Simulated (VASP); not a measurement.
# BaO: lattice, stiffness and zone-centre modes, part 2 of 2

What lattice, stiffness and vibrations does BaO have at one level of theory? The starting structure is a computed structure from the Materials Project. All runs use LDA.

VASP 6.6.1.

So far. Step 3 (Elastic constants): The elastic tensor has C11 = 160.9, C12 = 47.6, C44 = 36.1 GPa; its Hill averages are a bulk modulus of 85.3 and a shear modulus of 43.3 GPa. Step 4 (Modes of the relaxed cell): The zone-centre modes at 20.565 Å³ an atom are T1u 110.4 cm⁻¹.

**5. Modes at 0.97 of that volume (continued)**

Level of this step: LDA; plane waves and PAW (Ba_sv, O) (VASP).

OUTCAR, selected parts (step 5):

```text
  Total        0.6914835      0.6914835      0.6914835      0.0000000      0.0000000      0.0000000
  in kB       27.7690014     27.7690014     27.7690014      0.0000000      0.0000000      0.0000000
  external PRESSURE =      27.7690014 kB  Pullay stress =       0.0000000 kB

 POSITION                                       TOTAL-FORCE (eV/Angst)
 -----------------------------------------------------------------------------------
      0.00000      0.00000      0.00000        -0.000000      0.000000     -0.000000
      2.71207      2.71207      2.71207         0.000000     -0.000000      0.000000
 -----------------------------------------------------------------------------------
    total drift:                                0.000000      0.000000      0.000000

 MACROSCOPIC STATIC DIELECTRIC TENSOR (including local field effects in DFT)
 ------------------------------------------------------
           4.425513    -0.000000    -0.000000
           0.000000     4.425513     0.000000
          -0.000000     0.000000     4.425513
 ------------------------------------------------------

 MACROSCOPIC STATIC DIELECTRIC TENSOR IONIC CONTRIBUTION
 ------------------------------------------------------
          43.091759     0.000000     0.000000
           0.000000    43.091759    -0.000000
           0.000000    -0.000000    43.091759
 ------------------------------------------------------

[... 1 part as in an earlier step ...]

[... 1 further part left out ...]
```

The zone-centre modes at 19.948 Å³ an atom are T1u 126.2 cm⁻¹.

**6. Modes at 1.03 of that volume**

Shape and positions were first relaxed at this volume, in a run that isn't shown.

File INCAR:

```
SYSTEM = BaO
PREC = Accurate
ENCUT = 560
EDIFF = 1E-08
NELM = 100
ISMEAR = 0
SIGMA = 0.03
LREAL = .FALSE.
ALGO = Normal
GGA = CA
NBANDS = 14
LORBIT = 11
LWAVE = .FALSE.
LCHARG = .FALSE.
KPAR = 4
IBRION = 8
LEPSILON = .TRUE.
LPEAD = .TRUE.
ISIF = 2
```

File POSCAR:

```
BaO
1.0
    0.0000000000      2.7668729166      2.7668729166
    2.7668729166      0.0000000000      2.7668729166
    2.7668729166      2.7668729166      0.0000000000
Ba O
1 1
Direct
    0.0000000000      0.0000000000      0.0000000000
    0.5000000000      0.5000000000      0.5000000000
```

File KPOINTS:

```
Automatic mesh
0
Gamma
14 14 14
0 0 0
```

Potentials, in the order of the species: Ba_sv and O (LDA family, release 64).

On the command line:

```bash
$ mpirun -np 4 vasp_std
```

What it wrote:

```text
[... set-up lines as in an earlier step ...]
 entering main loop
       N       E                     dE             d eps       ncg     rms          rms(c)
DAV:   1     0.829211011479E+02    0.82921E+02   -0.82721E+03  2912   0.113E+03
DAV:   2    -0.113680123722E+02   -0.94289E+02   -0.83786E+02  4138   0.213E+02
DAV:   3    -0.156104216062E+02   -0.42424E+01   -0.42112E+01  3784   0.465E+01
DAV:   4    -0.156710123011E+02   -0.60591E-01   -0.60572E-01  3456   0.551E+00
[...]
DAV:  14    -0.131029233240E+02   -0.31677E-07   -0.12478E-07  3484   0.272E-03    0.106E-03
DAV:  15    -0.131029232924E+02    0.31659E-07   -0.54260E-08  3296   0.201E-03    0.798E-05
DAV:  16    -0.131029232918E+02    0.52569E-09   -0.26956E-09  1564   0.410E-04
   1 F= -.13102923E+02 E0= -.13102923E+02  d E =-.133607E-15
 Linear response reoptimize wavefunctions to high precision
DAV:   1    -0.131029232917E+02    0.95270E-10   -0.36003E-10  1624   0.142E-04
 Linear response to external field (no local field effect), progress :
  Direction:   1
[...]
RMM:  12    -0.186032354041E+00   -0.77123E-08   -0.57529E-09 14375   0.879E-06    0.111E-06
 first order change of Fermi-energy   0.40187E-02
 force on displaced ion       1 direction 1 :  -0.447   0.000   0.000
 Born effective charge ion    1 direction 1 :   2.764   0.000   0.000
 Linear response progress:
  Degree of freedom:   2/  2
       N       E                     dE             d eps       ncg     rms          rms(c)
RMM:   1    -0.361861461440E+00   -0.36186E+00    0.25993E-01 12986   0.343E+00
RMM:   2    -0.358018354826E+00    0.38431E-02   -0.49328E-03 10873   0.372E-01    0.999E-02
RMM:   3    -0.359001242121E+00   -0.98289E-03   -0.86664E-04 11005   0.129E-01    0.558E-02
RMM:   4    -0.360439407206E+00   -0.14382E-02   -0.48070E-04 10502   0.119E-01    0.145E-02
[...]
RMM:  11    -0.360373226526E+00   -0.24180E-06    0.61301E-08 14643   0.404E-05    0.560E-06
RMM:  12    -0.360373257838E+00   -0.31312E-07   -0.70202E-09 15014   0.153E-05    0.599E-07
RMM:  13    -0.360373254736E+00    0.31019E-08   -0.12802E-09 13677   0.644E-06    0.301E-07
 first order change of Fermi-energy  -0.39549E-02
 force on displaced ion       2 direction 1 :  -0.443   0.000   0.000
 Born effective charge ion    2 direction 1 :  -2.764   0.000   0.000
 Born effective charges drift removed
 Linear response finished
```

Run time: 3.9 min. Hardware: 4 MPI ranks of Intel Xeon 6975P-C (Granite Rapids), shared host; peak memory 2.9 GiB; 16 min of CPU time.

From OUTCAR (step 6):

```text
  Total       -0.6176531     -0.6176531     -0.6176531     -0.0000000      0.0000000      0.0000000
  in kB      -23.3591782    -23.3591782    -23.3591782     -0.0000000      0.0000000      0.0000000
  external PRESSURE =     -23.3591782 kB  Pullay stress =       0.0000000 kB

 POSITION                                       TOTAL-FORCE (eV/Angst)
 -----------------------------------------------------------------------------------
      0.00000      0.00000      0.00000        -0.000000     -0.000000      0.000000
      2.76687      2.76687      2.76687         0.000000      0.000000     -0.000000
 -----------------------------------------------------------------------------------
    total drift:                                0.000000      0.000000      0.000000

 MACROSCOPIC STATIC DIELECTRIC TENSOR (including local field effects in DFT)
 ------------------------------------------------------
           4.356703     0.000000    -0.000000
           0.000000     4.356703    -0.000000
          -0.000000     0.000000     4.356703
 ------------------------------------------------------

 MACROSCOPIC STATIC DIELECTRIC TENSOR IONIC CONTRIBUTION
 ------------------------------------------------------
          73.249832     0.000000    -0.000000
           0.000000    73.249832    -0.000000
          -0.000000    -0.000000    73.249832
 ------------------------------------------------------

[... 1 part as in an earlier step ...]

[... 1 further part left out ...]
```

The zone-centre modes at 21.182 Å³ an atom are T1u 91.8 cm⁻¹.

**7. Comparison**

```
                         run  volume (Å³/atom)    T1u  core minutes
                  relaxation            20.565      -         0.213
           elastic constants            20.565      -          10.5
   modes of the relaxed cell            20.565  110.4          14.4
modes at 0.97 of that volume            19.948  126.2          13.0
modes at 1.03 of that volume            21.182   91.8          15.7
```

Modes are in cm⁻¹, degenerate ones as one, matched by symmetry and order. A number in brackets counts the listed modes of one symmetry from the lowest. The symmetry labels come from an automatic analysis and can be wrong where levels nearly coincide. Core minutes are wall time times ranks of the run shown, on a shared host.

**8. Outcome**

| Item | Value |
| --- | --- |
| relaxed volume | 20.57 Å³/atom |
| bulk modulus from two volumes | 84.9 GPa |
| Hill shear modulus | 43.3 GPa |
| mode T1u | 110.4 cm⁻¹ |
| Grüneisen parameter of T1u | 5.31 |

What this shows: At the LDA level BaO relaxes to 20.57 Å³ an atom. The bulk modulus is 84.9 GPa from the pressures at two volumes and 85.3 GPa as the Hill average of the elastic tensor, so the two routes agree. The mode Grüneisen parameters, from the cells at 0.97 and 1.03 of the volume, come to 5.31 (T1u). The dielectric constants and Born charges in the logs aren't compared here; at a small gap they can be far off, and in a run without a gap they mean nothing. The frequencies are harmonic, and the splitting of polar modes by their long-range field is left out. All values are for a static lattice. Further runs on this material are not shown.

[Lines on the potential files, build, host, timing and source positions are cut from VASP's logs without a mark.]

[Logs are printed without paths, hosts, clocks, repeated set-up lines and the standing remarks that a program may print on its own settings, such as how far it seeks lower states.]

[Hosts, paths, dates, database ids (printed as entryN), source tags and the programs' standing remarks are cut or masked in the printed files.]
